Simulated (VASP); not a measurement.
# YF3 (Pnma) in VASP: single point with PBEsol

Aim: the single point of YF3 with PBEsol.

All numbers are computed with VASP 6.6.1; they aren't measurements. Logs are shortened: lines on timing, memory, paths and dates and some standing lists are left out, and cuts for length are marked.

**1. The cell of the first run**

Symmetry: Pnma, No. 62, orthorhombic system. The conventional cell has a = 6.331 Å, b = 6.839 Å, c = 4.369 Å, α = 90.00°, β = 90.00°, γ = 90.00°. Y (site symmetry m) has 9 F at 2.28 to 2.51 Å within 3.0 Å. F (site symmetry 1) has 3 Y at 2.28 to 2.30 Å and 9 F at 2.50 to 2.92 Å within 3.0 Å. Within 3.0 Å of F (site symmetry m) lie 3 Y at 2.28 to 2.51 Å and 10 F at 2.57 to 2.92 Å.

**2. Single point, PBEsol**

Input file INCAR:

```
  ALGO = Normal
  EDIFF = 1E-6
  ENCUT = 520
  GGA = PS
  ISIF = 2
  ISMEAR = 0
  LASPH = T
  LCHARG = F
  LREAL = Auto
  LWAVE = F
  NBANDS = 78
  NELM = 80
  PREC = Accurate
  SIGMA = 0.02
```

Input file KPOINTS:

```
k-points
0
Gamma
  4 4 6
```

Input file POSCAR:

```
YF3
1.0
    6.3309041393      0.0000000000      0.0000000000
    0.0000000000      6.8393605059      0.0000000000
    0.0000000000      0.0000000000      4.3691678431
Y F
4 12
Direct
    0.6309004885      0.7500000000      0.9386642966
    0.8690995115      0.2500000000      0.4386642966
    0.1309004885      0.7500000000      0.5613357034
    0.3690995115      0.2500000000      0.0613357034
    0.1650600539      0.4368585694      0.3780006583
    0.3349399461      0.5631414306      0.8780006583
    0.6650600539      0.0631414306      0.1219993417
    0.8349399461      0.9368585694      0.6219993417
    0.5231085767      0.2500000000      0.5894631868
    0.9768914233      0.7500000000      0.0894631868
    0.0231085767      0.2500000000      0.9105368132
    0.4768914233      0.7500000000      0.4105368132
    0.1650600539      0.0631414306      0.3780006583
    0.3349399461      0.9368585694      0.8780006583
    0.6650600539      0.4368585694      0.1219993417
    0.8349399461      0.5631414306      0.6219993417
```

Potentials or basis: VASP PAW PBE potentials, release 64 (Y_sv, F).

Started as:

```sh
cat potpaw_PBE.64/Y_sv/POTCAR potpaw_PBE.64/F/POTCAR > POTCAR
mpirun -np 1 vasp_std > vasp.out
```

OUTCAR:

```text
EDIFF = 1E-6
   ENCUT = 520
   GGA = PS
   ISIF = 2
   ISMEAR = 0
   LASPH = T
   LREAL = Auto
   NELM = 80
   PREC = Accurate

 ion  position               nearest neighbor table
   1  0.631  0.750  0.939-  12 2.28   6 2.28  14 2.28   8 2.28  16 2.28  10 2.29  15 2.30   7 2.30
                            12 2.51   3 3.57   3 3.57   4 3.84   4 3.84   3 4.17   3 4.17   2 4.33
   2  0.869  0.250  0.439-  11 2.28   5 2.28  13 2.28   7 2.28  15 2.28   9 2.29   8 2.30  16 2.30
                            11 2.51   4 3.57   4 3.57   3 3.84   3 3.84   4 4.17   4 4.17   1 4.33
   3  0.131  0.750  0.561-  10 2.28   8 2.28  16 2.28  14 2.28   6 2.28  12 2.29   5 2.30  13 2.30
                            10 2.51   1 3.57   1 3.57   2 3.84   2 3.84   1 4.17   1 4.17   4 4.33
   4  0.369  0.250  0.061-   9 2.28   7 2.28  15 2.28  13 2.28   5 2.28  11 2.29  14 2.30   6 2.30
                             9 2.51   2 3.57   2 3.57   1 3.84   1 3.84   2 4.17   2 4.17   3 4.33
   5  0.165  0.437  0.378-   2 2.28   4 2.28   3 2.30
   6  0.335  0.563  0.878-   1 2.28   3 2.28   4 2.30
   7  0.665  0.063  0.122-   4 2.28   2 2.28   1 2.30
   8  0.835  0.937  0.622-   3 2.28   1 2.28   2 2.30
   9  0.523  0.250  0.589-   4 2.28   2 2.29   4 2.51
  10  0.977  0.750  0.089-   3 2.28   1 2.29   3 2.51
  11  0.023  0.250  0.911-   2 2.28   4 2.29   2 2.51
  12  0.477  0.750  0.411-   1 2.28   3 2.29   1 2.51
  13  0.165  0.063  0.378-   2 2.28   4 2.28   3 2.30
  14  0.335  0.937  0.878-   1 2.28   3 2.28   4 2.30
  15  0.665  0.437  0.122-   4 2.28   2 2.28   1 2.30
  16  0.835  0.563  0.622-   3 2.28   1 2.28   2 2.30

  LATTYP: Found a simple orthorhombic cell.
 ALAT       =     4.3691678431
 B/A-ratio  =     1.4489954075
 C/A-ratio  =     1.5653691393

  Lattice vectors:

 A1 = (   0.0000000000,   0.0000000000,   4.3691678431)
 A2 = (   6.3309041393,   0.0000000000,   0.0000000000)
 A3 = (   0.0000000000,   6.8393605059,   0.0000000000)

Analysis of symmetry for initial positions (statically):
=====================================================================
 Subroutine PRICEL returns:
 Original cell was already a primitive cell.

 Routine SETGRP: Setting up the symmetry group for a
 simple orthorhombic supercell.

 Subroutine GETGRP returns: Found  8 space group operations
 (whereof  2 operations were pure point group operations)
 out of a pool of  8 trial point group operations.

The static configuration has the point symmetry S_2 .
 The point group associated with its full space group is D_2h.

Analysis of symmetry for dynamics (positions and initial velocities):
=====================================================================
 Subroutine PRICEL returns:
 Original cell was already a primitive cell.

 Routine SETGRP: Setting up the symmetry group for a
 simple orthorhombic supercell.

 Subroutine GETGRP returns: Found  8 space group operations
 (whereof  2 operations were pure point group operations)
 out of a pool of  8 trial point group operations.

The dynamic configuration has the point symmetry S_2 .
 The point group associated with its full space group is D_2h.

 Subroutine INISYM returns: Found  8 space group operations
 (whereof  2 operations are pure point group operations),
 and found     1 'primitive' translations

----------------------------------------------------------------------------------------

                                     Primitive cell

  volume of cell :     189.1821

  direct lattice vectors                    reciprocal lattice vectors
     6.330904139  0.000000000  0.000000000     0.157955322  0.000000000  0.000000000
     0.000000000  6.839360506  0.000000000     0.000000000  0.146212500  0.000000000
     0.000000000  0.000000000  4.369167843     0.000000000  0.000000000  0.228876536

  length of vectors
     6.330904139  6.839360506  4.369167843     0.157955322  0.146212500  0.228876536

  position of ions in fractional coordinates (direct lattice)
     0.630900489  0.750000000  0.938664297
     0.869099511  0.250000000  0.438664297
     0.130900488  0.750000000  0.561335703
     0.369099511  0.250000000  0.061335703
     0.165060054  0.436858569  0.378000658
     0.334939946  0.563141431  0.878000658
[... 8 lines left out ...]
     0.665060054  0.436858569  0.121999342
     0.834939946  0.563141431  0.621999342

  ion indices of the primitive-cell ions
   primitive index   ion index
                 1           1
                 2           2
                 3           3
                 4           4
                 5           5
                 6           6
[... 8 lines left out ...]
                15          15
                16          16

----------------------------------------------------------------------------------------

 KPOINTS: k-points

Automatic generation of k-mesh.
 Grid dimensions read from file:
 generate k-points for:    4    4    6

 Generating k-lattice:

  Cartesian coordinates                     Fractional coordinates (reciprocal lattice)
     0.039488830  0.000000000  0.000000000     0.250000000  0.000000000  0.000000000
     0.000000000  0.036553125  0.000000000     0.000000000  0.250000000  0.000000000
     0.000000000  0.000000000  0.038146089     0.000000000  0.000000000  0.166666667

  Length of vectors
     0.039488830  0.036553125  0.038146089

  Shift w.r.t. Gamma in fractional coordinates (k-lattice)
     0.000000000  0.000000000  0.000000000

 Subroutine IBZKPT returns following result:
 ===========================================

 Found     36 irreducible k-points:

 Following reciprocal coordinates:
            Coordinates               Weight
  0.000000  0.000000  0.000000      1.000000
  0.250000  0.000000  0.000000      2.000000
  0.500000  0.000000  0.000000      1.000000
  0.000000  0.250000  0.000000      2.000000
  0.250000  0.250000  0.000000      4.000000
  0.500000  0.250000  0.000000      2.000000
[... 16 lines left out ...]
  0.250000  0.250000  0.333333      8.000000
  0.500000  0.250000  0.333333      4.000000
 [... further k-points ...]
   k-points           NKPTS =     36   k-points in BZ     NKDIM =     36   number of bands    NBANDS=     78
   number of dos      NEDOS =    301   number of ions     NIONS =     16
   total plane-waves  NPLWV =  82944
   dimension x,y,z NGX =    48 NGY =   54 NGZ =   32
   dimension x,y,z NGXF=    96 NGYF=  108 NGZF=   64
   ions per type =               4  12
   NGX,Y,Z   is equivalent  to a cutoff of  12.60, 13.13, 12.18 a.u.
   NGXF,Y,Z  is equivalent  to a cutoff of  25.21, 26.25, 24.35 a.u.
 SYSTEM =  unknown system
   PREC   = accura    normal or accurate (medium, high low for compatibility)
   ISTART =      0    job   : 0-new  1-cont  2-samecut
   ICHARG =      2    charge: 1-file 2-atom 10-const
   ISPIN  =      1    spin polarized calculation?
   LNONCOLLINEAR =      F non collinear calculations
   LSORBIT =      F    spin-orbit coupling
   LASPH  =      T    aspherical Exc in radial PAW
   ENCUT  =  520.0 eV  38.22 Ry    6.18 a.u.  11.77 12.72  8.12*2*pi/ulx,y,z
   NELM   =     80;   NELMIN=  2; NELMDL= -5     # of ELM steps
   EDIFF  = 0.1E-05   stopping-criterion for ELM
   LREAL  =      T    real-space projection
   EDIFFG = 0.1E-04   stopping-criterion for IOM
   NSW    =      0    number of steps for IOM
   IBRION =     -1    ionic relax: 0-MD 1-quasi-New 2-CG
   NFREE  =      0    steps in history (QN), initial steepest desc. (CG)
   ISIF   =      2    stress and relaxation
   ISYM   =      2    0-nonsym 1-usesym 2-fastsym
   POTIM  = 0.5000    time-step for ionic-motion
   TEBEG  =    0.0;   TEEND  =   0.0 temperature during run
   PSTRESS=    0.0 pullay stress
   NELECT =     128.0000    total number of electrons
   NUPDOWN=      -1.0000    fix difference up-down
   EMIN   =  10.00;   EMAX   =-10.00  energy-range for DOS
   EFERMI =   0.00;   METHOD = LEGACY
   ISMEAR =     0;   SIGMA  =   0.02  broadening in eV -4-tet -1-fermi 0-gaus
   EFERMI_NEDOS =   21; number of points for ismear=-14 and -15
   IALGO  =     38    algorithm
   IMIX   =      4    mixing-type and parameters
     AMIX     =   0.40;   BMIX     =  1.00
     AMIX_MAG =   1.60;   BMIX_MAG =  1.00
  volume/ion in A,a.u.               =      11.82        79.79
  Fermi-wavevector in a.u.,A,eV,Ry     =   1.437203  2.715920 28.103554  2.065553
  Thomas-Fermi vector in A             =   2.556307
   LORBIT       =      0    0 simple, 1 ext, 2 COOP (PROOUT), +10 PAW based schemes
   GGA     = PS    functional components
   LHFCALC =     F    Hartree Fock is set to
   AEXX    =    0.0000 exact exchange contribution
   IVDW    =     0    specifies the selected vdW correction
   LEPSILON=     F    determine dielectric tensor
   LRPA    =     F    only Hartree local field effects (RPA)
 non-spin polarized calculation
 Gauss-broadening in eV      SIGMA  =   0.02
  energy-cutoff  :      520.00
  volume of cell :      189.18
 maximum number of plane-waves:      5128
 NGX is ok and might be reduce to    48
   NGX = 23   NGY = 25   NGZ = 17

 number of electron     128.0000011 magnetization

 Free energy of the ion-electron system (eV)
  ---------------------------------------------------
  ext. energy  EPLUGINS =         0.00000000
  ---------------------------------------------------
  free energy    TOTEN  =      -117.34445222 eV

  energy without entropy =     -117.34445222  energy(sigma->0) =     -117.34445222

 E-fermi :  -0.2922     XC(G=0): -10.9229

 val. band max:       -0.3845409958   @ k =   0.0000   0.0000   0.5000
 cond. band min:       7.4810224663   @ k =   0.0000   0.0000   0.5000
 fundamental gap:      7.8655634621
 Fermi energy:        -0.2921783757

 k-point     1 :       0.0000    0.0000    0.0000
  band No.  band energies     occupation
      1     -38.9674      2.00000
      2     -38.9364      2.00000
      3     -38.9098      2.00000
      4     -38.9012      2.00000
      5     -21.9019      2.00000
      6     -21.7446      2.00000
[... 68 lines left out ...]
     75       8.7338      0.00000
     76       8.9920      0.00000
[... 1815 lines left out ...]
     75       8.9902      0.00000
     76       8.9903      0.00000

 [... further k-points ...]

 [bands above 76 left out]

------------------------ aborting loop because EDIFF is reached ----------------------------------------

  FORCE on cell =-STRESS in cart. coord.  units (eV):
  Direction    XX          YY          ZZ          XY          YZ          ZX
  --------------------------------------------------------------------------------------
  -------------------------------------------------------------------------------------
  Total       -0.1718208     -0.2759957     -0.2925209      0.0000000      0.0000000      0.0000000
  in kB       -1.4551455     -2.3373996     -2.4773511      0.0000000      0.0000000      0.0000000
  external PRESSURE =      -2.0899654 kB  Pullay stress =       0.0000000 kB

 VOLUME and BASIS-vectors are now :
 -----------------------------------------------------------------------------
  energy-cutoff  :      520.00
  volume of cell :      189.18
      direct lattice vectors                 reciprocal lattice vectors
     6.330904139  0.000000000  0.000000000     0.157955322  0.000000000  0.000000000
     0.000000000  6.839360506  0.000000000     0.000000000  0.146212500  0.000000000
     0.000000000  0.000000000  4.369167843     0.000000000  0.000000000  0.228876536

 POSITION                                       TOTAL-FORCE (eV/Angst)
 -----------------------------------------------------------------------------------
      3.99417      5.12952      4.10118         0.006408      0.000000      0.001574
      5.50219      1.70984      1.91660        -0.006408      0.000000      0.001574
      0.82872      5.12952      2.45257         0.006408      0.000000     -0.001574
      2.33673      1.70984      0.26799        -0.006408      0.000000     -0.001574
      1.04498      2.98783      1.65155         0.001172      0.004001      0.001653
      2.12047      3.85153      3.83613        -0.001172     -0.004001      0.001653
[... 8 lines left out ...]
      4.21043      2.98783      0.53304         0.001172      0.004001     -0.001653
      5.28592      3.85153      2.71762        -0.001172     -0.004001     -0.001653
 -----------------------------------------------------------------------------------
    total drift:                                0.000000      0.000000      0.000000

  FREE ENERGIE OF THE ION-ELECTRON SYSTEM (eV)
  ---------------------------------------------------
  free  energy   TOTEN  =      -117.3444522228 eV

  energy  without entropy=     -117.3444522228  energy(sigma->0) =     -117.34445222
```

Wall time 15 min (1 thread of Intel Xeon 8481C, shared host); peak memory 0.49 GiB.

What came out:

```
Free energy            : -117.3445 eV
Pressure               : -0.2 GPa
Largest force          : 0.007 eV/Å
Band gap on the k mesh : 7.87 eV
```

Forces on the atoms (eV/Å):
```
Y    0.006  0.000  0.002
Y   -0.006  0.000  0.002
Y    0.006  0.000 -0.002
Y   -0.006  0.000 -0.002
F    0.001  0.004  0.002
F   -0.001 -0.004  0.002
F    0.001 -0.004 -0.002
F   -0.001  0.004 -0.002
F    0.000  0.000 -0.003
F    0.000  0.000 -0.003
F    0.000  0.000  0.003
F    0.000  0.000  0.003
F    0.001 -0.004  0.002
F   -0.001  0.004  0.002
F    0.001  0.004 -0.002
F   -0.001 -0.004 -0.002
```

Levels at points of the mesh, in eV from the valence-band top:
| k point | band 60 | band 61 | band 62 | band 63 | band 64 | band 65 | band 66 | band 67 | band 68 | band 69 |
| --- | --- | --- | --- | --- | --- | --- | --- | --- | --- | --- |
| (0.00, 0.00, 0.00) | -0.31 | -0.16 | -0.11 | -0.08 | -0.05 | 7.87 | 8.22 | 8.24 | 8.39 | 8.56 |
| (0.50, 0.00, 0.00) | -0.33 | -0.15 | -0.15 | -0.14 | -0.14 | 8.12 | 8.12 | 8.45 | 8.45 | 8.56 |
| (0.00, 0.50, 0.00) | -0.38 | -0.23 | -0.23 | -0.16 | -0.16 | 8.10 | 8.10 | 8.31 | 8.31 | 8.41 |
| (0.50, 0.50, 0.00) | -0.42 | -0.16 | -0.16 | -0.16 | -0.16 | 8.31 | 8.31 | 8.31 | 8.31 | 8.51 |
| (0.00, 0.00, 0.50) | -0.46 | -0.41 | -0.41 | 0.00 | 0.00 | 7.87 | 7.87 | 8.30 | 8.30 | 8.41 |
| (0.50, 0.00, 0.50) | -0.60 | -0.44 | -0.44 | -0.04 | -0.04 | 7.91 | 7.91 | 8.37 | 8.37 | 8.73 |
| (0.00, 0.50, 0.50) | -0.51 | -0.41 | -0.41 | -0.10 | -0.10 | 8.05 | 8.05 | 8.20 | 8.20 | 8.46 |
| (0.50, 0.50, 0.50) | -0.65 | -0.22 | -0.22 | -0.22 | -0.22 | 8.20 | 8.20 | 8.20 | 8.20 | 8.70 |

Caveat: the PAW data sets were made with another functional, which shifts forces and pressure a little. A k mesh can miss the band edges.
